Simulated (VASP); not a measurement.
# MgAl3 (I4/mmm) in VASP: further runs

The runs below take MgAl3 through single point, with r2SCAN.

Everything below comes from runs of VASP 6.6.1. Logs are shortened: lines on timing, memory, paths and dates and some standing lists are left out, and cuts for length are marked.

### 1 The cell of the first run

It takes space group I4/mmm (No. 139, tetragonal). The conventional cell has a = 3.979 Å, b = 3.979 Å, c = 8.015 Å, α = 90.00°, β = 90.00°, γ = 90.00°. Mg (site symmetry 4/mmm) has 12 Al at 2.81 to 2.82 Å within 3.7 Å. Al (site symmetry 4/mmm) has 4 Mg at 2.81 Å and 8 Al at 2.82 Å within 3.7 Å. Within 3.7 Å of Al (site symmetry -4m2) lie 8 Al at 2.81 to 2.82 Å and 4 Mg at 2.82 Å.

### 2 Single point, r2SCAN

File POSCAR:

```
MgAl3
1.0
   -1.9894022390      1.9894022390      4.0074384655
    1.9894022390     -1.9894022390      4.0074384655
    1.9894022390      1.9894022390     -4.0074384655
Mg Al
1 3
Direct
    0.0000000000      0.0000000000      0.0000000000
    0.5000000000      0.5000000000      0.0000000000
    0.2500000000      0.7500000000      0.5000000000
    0.7500000000      0.2500000000      0.5000000000
```

File INCAR.step1:

```
PREC = Accurate
ENCUT = 520
ISMEAR = 1
SIGMA = 0.1
LREAL = F
LASPH = T
NELM = 60
NBANDS = 14
GGA = PE
ALGO = Normal
EDIFF = 1E-4
LWAVE = T
LCHARG = F
```

File INCAR.step2:

```
PREC = Accurate
ENCUT = 520
EDIFF = 1E-6
ISMEAR = 1
SIGMA = 0.1
LREAL = F
LASPH = T
NELM = 60
ALGO = Normal
ISIF = 2
LWAVE = F
LCHARG = T
METAGGA = R2SCAN
LMIXTAU = T
LELF = T
LVHAR = T
NBANDS = 14
ISTART = 1
```

File KPOINTS:

```
regular mesh
0
Gamma
  8 8 8
```

Potentials or basis: VASP PAW PBE potentials, release 64 (Mg, Al).

Launch:

```
cat potpaw_PBE.64/Mg/POTCAR potpaw_PBE.64/Al/POTCAR > POTCAR
cp INCAR.step1 INCAR
mpirun -np 1 vasp_std > vasp.out
cp INCAR.step2 INCAR
mpirun -np 1 vasp_std > vasp.out
```

OUTCAR:

```text
PREC = Accurate
   ENCUT = 520
   EDIFF = 1E-6
   ISMEAR = 1
   LREAL = F
   LASPH = T
   NELM = 60
   ISIF = 2
   METAGGA = R2SCAN
   ISTART = 1

 ion  position               nearest neighbor table
   1  0.000  0.000  0.000-   2 2.81   2 2.81   2 2.81   2 2.81   4 2.82   3 2.82   4 2.82   3 2.82
                             4 2.82   4 2.82   3 2.82   3 2.82
   2  0.500  0.500  0.000-   1 2.81   1 2.81   1 2.81   1 2.81   4 2.82   3 2.82   4 2.82   4 2.82
                             3 2.82   3 2.82   4 2.82   3 2.82
   3  0.250  0.750  0.500-   4 2.81   4 2.81   4 2.81   4 2.81   2 2.82   1 2.82   2 2.82   2 2.82
                             1 2.82   1 2.82   2 2.82   1 2.82
   4  0.750  0.250  0.500-   3 2.81   3 2.81   3 2.81   3 2.81   2 2.82   1 2.82   2 2.82   1 2.82
                             2 2.82   2 2.82   1 2.82   1 2.82

  LATTYP: Found a body centered tetragonal cell.
 ALAT       =     3.9788044780
 C/A-ratio  =     2.0143932619

  Lattice vectors:

 A1 = (  -1.9894022390,   1.9894022390,   4.0074384655)
 A2 = (   1.9894022390,  -1.9894022390,   4.0074384655)
 A3 = (   1.9894022390,   1.9894022390,  -4.0074384655)

Analysis of symmetry for initial positions (statically):
=====================================================================
 Subroutine PRICEL returns:
 Original cell was already a primitive cell.

 Routine SETGRP: Setting up the symmetry group for a
 body centered tetragonal supercell.

 Subroutine GETGRP returns: Found 16 space group operations
 (whereof 16 operations were pure point group operations)
 out of a pool of 16 trial point group operations.

The static configuration has the point symmetry D_4h.

Analysis of symmetry for dynamics (positions and initial velocities):
=====================================================================
 Subroutine PRICEL returns:
 Original cell was already a primitive cell.

 Routine SETGRP: Setting up the symmetry group for a
 body centered tetragonal supercell.

 Subroutine GETGRP returns: Found 16 space group operations
 (whereof 16 operations were pure point group operations)
 out of a pool of 16 trial point group operations.

The dynamic configuration has the point symmetry D_4h.

 Subroutine INISYM returns: Found 16 space group operations
 (whereof 16 operations are pure point group operations),
 and found     1 'primitive' translations

----------------------------------------------------------------------------------------

                                     Primitive cell

  volume of cell :      63.4413

  direct lattice vectors                    reciprocal lattice vectors
[... 107 lines left out ...]
   EFERMI_NEDOS =   21; number of points for ismear=-14 and -15
   IALGO  =     38    algorithm
   IMIX   =      4    mixing-type and parameters
     AMIX     =   0.40;   BMIX     =  1.00
     AMIX_MAG =   1.60;   BMIX_MAG =  1.00
  volume/ion in A,a.u.               =      15.86       107.03
  Fermi-wavevector in a.u.,A,eV,Ry     =   0.912883  1.725098 11.338484  0.833355
  Thomas-Fermi vector in A             =   2.037330
   LORBIT       =      0    0 simple, 1 ext, 2 COOP (PROOUT), +10 PAW based schemes
   METAGGA = R2SCAN    functional components
   LHFCALC =     F    Hartree Fock is set to
   AEXX    =    0.0000 exact exchange contribution
   IVDW    =     0    specifies the selected vdW correction
   LEPSILON=     F    determine dielectric tensor
   LRPA    =     F    only Hartree local field effects (RPA)
 non-spin polarized calculation
 Methfessel and Paxton  Order N= 1 SIGMA  =   0.10
  energy-cutoff  :      520.00
  volume of cell :       63.44
 maximum number of plane-waves:      1750
   NGX = 19   NGY = 19   NGZ = 19

 number of electron      11.0000000 magnetization

 Free energy of the ion-electron system (eV)
  ---------------------------------------------------
  ext. energy  EPLUGINS =         0.00000000
  ---------------------------------------------------
  free energy    TOTEN  =       -24.18830496 eV

  energy without entropy =      -24.18931765  energy(sigma->0) =      -24.18864252

 E-fermi :   7.4396     XC(G=0): -10.8690

 val. band max:        7.3876925089   @ k =  -0.2500   0.3750   0.2500
 cond. band min:       7.4847368842   @ k =   0.2500   0.1250   0.1250
 fundamental gap:      0.0970443753
 Fermi energy:         7.4396009521

 k-point     1 :       0.0000    0.0000    0.0000
  band No.  band energies     occupation
      1      -3.9799      2.00000
      2       4.7436      2.00000
      3       6.2742      2.00000
      4       6.6841      2.00000
      5       6.6841      2.00000
      6       7.6044     -0.04170
      7       7.6044     -0.04170
      8       7.8033     -0.00000
      9       8.3029     -0.00000
     10       9.3361     -0.00000
     11      11.6704      0.00000
     12      13.4504      0.00000
     13      14.7289      0.00000
     14      14.7289      0.00000
[... 377 lines left out ...]
      1      -0.6060      2.00000
      2      -0.0689      2.00000
      3       3.8945      2.00000
      4       4.1166      2.00000
      5       4.4218      2.00000
      6       5.4141      2.00000
      7       8.9671     -0.00000
      8       9.3931     -0.00000
      9      13.2546      0.00000
     10      13.2828      0.00000
     11      14.2206      0.00000
     12      15.0226      0.00000
     13      17.6423      0.00000
     14      17.7675      0.00000

 [... further k-points ...]

------------------------ aborting loop because EDIFF is reached ----------------------------------------

  FORCE on cell =-STRESS in cart. coord.  units (eV):
  Direction    XX          YY          ZZ          XY          YZ          ZX
  --------------------------------------------------------------------------------------
  -------------------------------------------------------------------------------------
  Total        3.1690945      3.1690945      2.6954046      0.0000000      0.0000000      0.0000000
  in kB       80.0338512     80.0338512     68.0710557      0.0000000      0.0000000      0.0000000
  external PRESSURE =      76.0462527 kB  Pullay stress =       0.0000000 kB

 VOLUME and BASIS-vectors are now :
 -----------------------------------------------------------------------------
  energy-cutoff  :      520.00
  volume of cell :       63.44
      direct lattice vectors                 reciprocal lattice vectors
    -1.989402239  1.989402239  4.007438465     0.000000000  0.251331777  0.124767979
     1.989402239 -1.989402239  4.007438465     0.251331777  0.000000000  0.124767979
     1.989402239  1.989402239 -4.007438465     0.251331777  0.251331777  0.000000000

 POSITION                                       TOTAL-FORCE (eV/Angst)
 -----------------------------------------------------------------------------------
      0.00000      0.00000      0.00000        -0.000000     -0.000000      0.000000
      0.00000      0.00000      4.00744        -0.000000     -0.000000      0.000000
      1.98940      0.00000      2.00372         0.000000     -0.000000     -0.000000
      0.00000      1.98940      2.00372        -0.000000      0.000000     -0.000000
 -----------------------------------------------------------------------------------
    total drift:                               -0.000000     -0.000000     -0.000000

  FREE ENERGIE OF THE ION-ELECTRON SYSTEM (eV)
  ---------------------------------------------------
  free  energy   TOTEN  =       -24.1883049628 eV

  energy  without entropy=      -24.1893176471  energy(sigma->0) =      -24.18864252
```

OSZICAR.step1:

```text
N       E                     dE             d eps       ncg     rms          rms(c)
DAV:   1     0.735159567199E+01    0.73516E+01   -0.38790E+03  1676   0.588E+02
DAV:   2    -0.120138077670E+02   -0.19365E+02   -0.18339E+02  2138   0.853E+01
DAV:   3    -0.126259902053E+02   -0.61218E+00   -0.60951E+00  2168   0.122E+01
DAV:   4    -0.126304358292E+02   -0.44456E-02   -0.44451E-02  1970   0.132E+00
DAV:   5    -0.126305100404E+02   -0.74211E-04   -0.74210E-04  2176   0.169E-01    0.250E+00
DAV:   6    -0.125647039236E+02    0.65806E-01   -0.22335E-02  1936   0.607E-01    0.151E+00
DAV:   7    -0.125244556369E+02    0.40248E-01   -0.36954E-02  2026   0.829E-01    0.178E-01
DAV:   8    -0.125237493067E+02    0.70633E-03   -0.33825E-03  1886   0.269E-01    0.126E-01
DAV:   9    -0.125237115786E+02    0.37728E-04   -0.90272E-05  1422   0.496E-02
   1 F= -.12523712E+02 E0= -.12523792E+02  d E =0.242466E-03
```

Run time: 68 s. Hardware: 1 thread of Intel Xeon 6975P-C (Granite Rapids), shared host; peak memory 0.24 GiB.

Results:

| Quantity | Value |
| --- | --- |
| Free energy | -24.1883 eV |
| Pressure | 7.6 GPa |
| Band gap on the k mesh | zero (an odd number of electrons rules out a gap without spin polarisation) |

Caveat: the cell stands under pressure; the PAW data sets were made with another functional, which shifts forces and pressure a little.

(Continued in part 2 of 2.)

The gap in the log of VASP goes by the Fermi energy; the results here count the filled bands.